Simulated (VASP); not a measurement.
# Band-edge properties of CuCl (R3m), part 3 of 9

Wanted: where the band edges of CuCl lie, how heavy the carriers are and how strain moves the gap. The start is a computed cell from the Materials Project.

VASP 6.6.1, plane waves and PAW; the level of theory is named at each step.

So far, least gap on mesh and path (eV): step 3 (bands on a dense mesh, LDA) 0.439; step 5 (bands with spin-orbit coupling, LDA, spin-orbit coupling) 0.383.

**6. Effective masses with spin-orbit coupling**

Level of this step: LDA, spin-orbit coupling; plane waves and PAW (Cu, Cl) (VASP).

The masses are taken again with the coupling, at the edges of the step before.

The input, INCAR:

```
SYSTEM = CuCl
PREC = Accurate
ENCUT = 400
EDIFF = 1E-08
NELM = 100
ISMEAR = 0
SIGMA = 0.02
LREAL = .FALSE.
ALGO = Normal
GGA = CA
LNONCOLLINEAR = .TRUE.
MAGMOM = 0 0 0 0 0 0
NBANDS = 30
GGA_COMPAT = .FALSE.
LASPH = .TRUE.
LSORBIT = .TRUE.
LMAXMIX = 4
LORBIT = 11
LWAVE = .FALSE.
LCHARG = .FALSE.
KPAR = 4
```

The input, POSCAR:

```
CuCl
1.0
    1.9171590450      1.1068722900      3.0685600000
   -1.9171590450      1.1068722900      3.0685600000
    0.0000000000     -2.2137445810      3.0685600000
Cu Cl
1 1
Direct
    0.9896649830      0.9896649830      0.9896649830
    0.2433350170      0.2433350170      0.2433350170
```

The input, KPOINTS:

```
Automatic mesh
0
Gamma
10 10 10
0 0 0
```

The input, KPOINTS_OPT:

```
points round the band edges
26
Reciprocal
  0.0000000000   0.0000000000   0.0000000000 1
  0.0000000000   0.0000000000   0.0000000000 1
 -0.0024410027   0.0024410027  -0.0000000000 1
  0.0024410027  -0.0024410027   0.0000000000 1
 -0.0014093136  -0.0014093136   0.0028186271 1
  0.0014093136   0.0014093136  -0.0028186271 1
 -0.0039070119  -0.0039070119  -0.0039070119 1
  0.0039070119   0.0039070119   0.0039070119 1
 -0.0091537602   0.0091537602  -0.0000000000 1
  0.0091537602  -0.0091537602   0.0000000000 1
 -0.0052849259  -0.0052849259   0.0105698518 1
  0.0052849259   0.0052849259  -0.0105698518 1
 -0.0146512948  -0.0146512948  -0.0146512948 1
  0.0146512948   0.0146512948   0.0146512948 1
 -0.0024410027   0.0024410027  -0.0000000000 1
  0.0024410027  -0.0024410027   0.0000000000 1
 -0.0014093136  -0.0014093136   0.0028186271 1
  0.0014093136   0.0014093136  -0.0028186271 1
 -0.0039070119  -0.0039070119  -0.0039070119 1
  0.0039070119   0.0039070119   0.0039070119 1
 -0.0091537602   0.0091537602  -0.0000000000 1
  0.0091537602  -0.0091537602   0.0000000000 1
 -0.0052849259  -0.0052849259   0.0105698518 1
  0.0052849259   0.0052849259  -0.0105698518 1
 -0.0146512948  -0.0146512948  -0.0146512948 1
  0.0146512948   0.0146512948   0.0146512948 1
```

Potentials, in the order of the species: Cu and Cl (LDA family, release 64).

Command:

```
mpirun -np 4 vasp_ncl
```

Output:

```text
[... set-up lines as in an earlier step ...]
 entering main loop
       N       E                     dE             d eps       ncg     rms          rms(c)
[... 11 cycles as in an earlier step ...]
DAV:  12    -0.774120541447E+01   -0.91682E-06   -0.79904E-06 18082   0.320E-02    0.846E-03
DAV:  13    -0.774120535856E+01    0.55914E-07   -0.52811E-07 21146   0.134E-02    0.286E-03
DAV:  14    -0.774120534874E+01    0.98128E-08   -0.14022E-07 19690   0.884E-03    0.733E-04
DAV:  15    -0.774120535020E+01   -0.14550E-08   -0.32043E-08 14666   0.136E-03
   1 F= -.77412054E+01 E0= -.77412054E+01  d E =-.490438E-16  mag=    -0.0000    -0.0000     0.0000
 Start KPOINTS_OPT (optional k-point list driver)
k-point batch [1-26\26]
       N       E                     dE             ncg
DAV:   1     0.483209505534E+04    0.39978E+04     1566
DAV:   2     0.122806027752E+04   -0.36040E+04     1566
DAV:   3     0.710644545223E+03   -0.51742E+03     1922
DAV:   4     0.678611579639E+03   -0.32033E+02     1962
DAV:   5     0.677481003673E+03   -0.11306E+01     2136
DAV:   6     0.677425896890E+03   -0.55107E-01     2086
DAV:   7     0.677424248953E+03   -0.16479E-02     2224
DAV:   8     0.677424223883E+03   -0.25071E-04     2102
DAV:   9     0.677424222846E+03   -0.10361E-05     1896
DAV:  10     0.677424222845E+03   -0.14832E-08     1230
```

Wall time 7.1 min (4 MPI ranks of AMD EPYC 7R43, shared host); peak memory 2 GiB; 28 min of CPU time.

OUTCAR, selected parts (step 6):

```text
   NELECT =      18.0000    total number of electrons

 E-fermi :   3.8363

 k-point     1 :       0.0000    0.0000    0.0000
  band No.  band energies     occupation
    ...
     14       3.6394      1.00000
     15       3.6522      1.00000
     16       3.6522      1.00000
     17       3.7340      1.00000
     18       3.7340      1.00000
     19       4.1174      0.00000
     20       4.1174      0.00000
     21      10.2251      0.00000
     22      10.2251      0.00000
     23      10.3274      0.00000
    ...

  Total       -1.5234691     -1.5234691     -1.2902793      0.0000000      0.0000000      0.0000000
  in kB      -62.4744883    -62.4744882    -52.9118299      0.0000000      0.0000000      0.0000000
  external PRESSURE =     -59.2869355 kB  Pullay stress =       0.0000000 kB

 POSITION                                       TOTAL-FORCE (eV/Angst)
 -----------------------------------------------------------------------------------
      0.00000     -0.00000      9.11054         0.000000     -0.000000      0.000959
      0.00000     -0.00000      2.24006         0.000000      0.000000     -0.000959
 -----------------------------------------------------------------------------------
    total drift:                               -0.000000     -0.000000     -0.000465

  FREE ENERGIE OF THE ION-ELECTRON SYSTEM (eV)
  ---------------------------------------------------
  free  energy   TOTEN  =        -7.7412053502 eV

  energy  without entropy=       -7.7412053502  energy(sigma->0) =       -7.74120535

 Spin-Orbit-Coupling matrix elements
 Ion:    1  E_soc:     -0.0093046
 Ion:    2  E_soc:     -0.0032101

 magnetization (x)
# of ion       s       p       d       tot
------------------------------------------
    1        0.000   0.000   0.000   0.000
    2       -0.000   0.000   0.000  -0.000
--------------------------------------------------
tot          0.000   0.000   0.000   0.000

 magnetization (y)
# of ion       s       p       d       tot
------------------------------------------
    1        0.000  -0.000   0.000  -0.000
    2       -0.000  -0.000   0.000  -0.000
--------------------------------------------------
tot         -0.000  -0.000   0.000  -0.000

[... 10 parts as in an earlier step ...]

[... 8 further parts left out ...]
```

Numbers from this step:

| Item | Value |
| --- | --- |
| SCF cycles | 15 |
| Fermi energy | 3.836 eV |
| pressure | -5.929 GPa |

The spin moment in the PAW sphere vanishes on all atoms.

On-site spin-orbit energy by atom:

| atom | on-site spin-orbit energy (eV) |
| --- | --- |
| Cu1 | -0.0093 |
| Cl2 | -0.0032 |

Central differences; holes have negative curvature; where spin-orbit coupling splits two bands linearly in k, both show the mean of their inverse masses, since the separate values hang on the step. Effective masses along the Cartesian axes:

| edge | band from the gap | direction | step (Å⁻¹) | mass (electron masses) |
| --- | --- | --- | --- | --- |
| VBM | -1 | x | 0.008 | -0.511 |
| VBM | -2 | x | 0.008 | -0.511 |
| VBM | -1 | y | 0.008 | -0.511 |
| VBM | -2 | y | 0.008 | -0.511 |
| VBM | -1 | z | 0.008 | -1.053 |
| VBM | -2 | z | 0.008 | -1.053 |
| VBM | -1 | x | 0.03 | -0.5631 |
| VBM | -2 | x | 0.03 | -0.5631 |
| VBM | -1 | y | 0.03 | -0.563 |
| VBM | -2 | y | 0.03 | -0.563 |
| VBM | -1 | z | 0.03 | -1.145 |
| VBM | -2 | z | 0.03 | -1.145 |
| CBM | 1 | x | 0.008 | 0.1764 |
| CBM | 2 | x | 0.008 | 0.1764 |
| CBM | 1 | y | 0.008 | 0.1764 |
| CBM | 2 | y | 0.008 | 0.1764 |
| CBM | 1 | z | 0.008 | 0.2005 |
| CBM | 2 | z | 0.008 | 0.2005 |
| CBM | 1 | x | 0.03 | 0.1815 |
| CBM | 2 | x | 0.03 | 0.1815 |
| CBM | 1 | y | 0.03 | 0.1815 |
| CBM | 2 | y | 0.03 | 0.1815 |
| CBM | 1 | z | 0.03 | 0.2053 |
| CBM | 2 | z | 0.03 | 0.2053 |

(Part 3 of 9 ends here.)

[Lines on the potential files, build, host, timing and source positions are cut from VASP's logs without a mark.]

[Logs are printed without paths, hosts, clocks, repeated set-up lines and the standing remarks that a program may print on its own settings, such as how far it seeks lower states.]

[Hosts, paths, dates, database ids (printed as entryN), source tags and the programs' standing remarks are cut or masked in the printed files.]

[In band tables of VASP the shares of atoms and orbitals are scaled to a sum of 1 inside the atoms' spheres.]

[Gaps and slopes under strain along one axis are those of the sampled path and mesh points; where strain splits equal valleys, another of them can be the edge.]
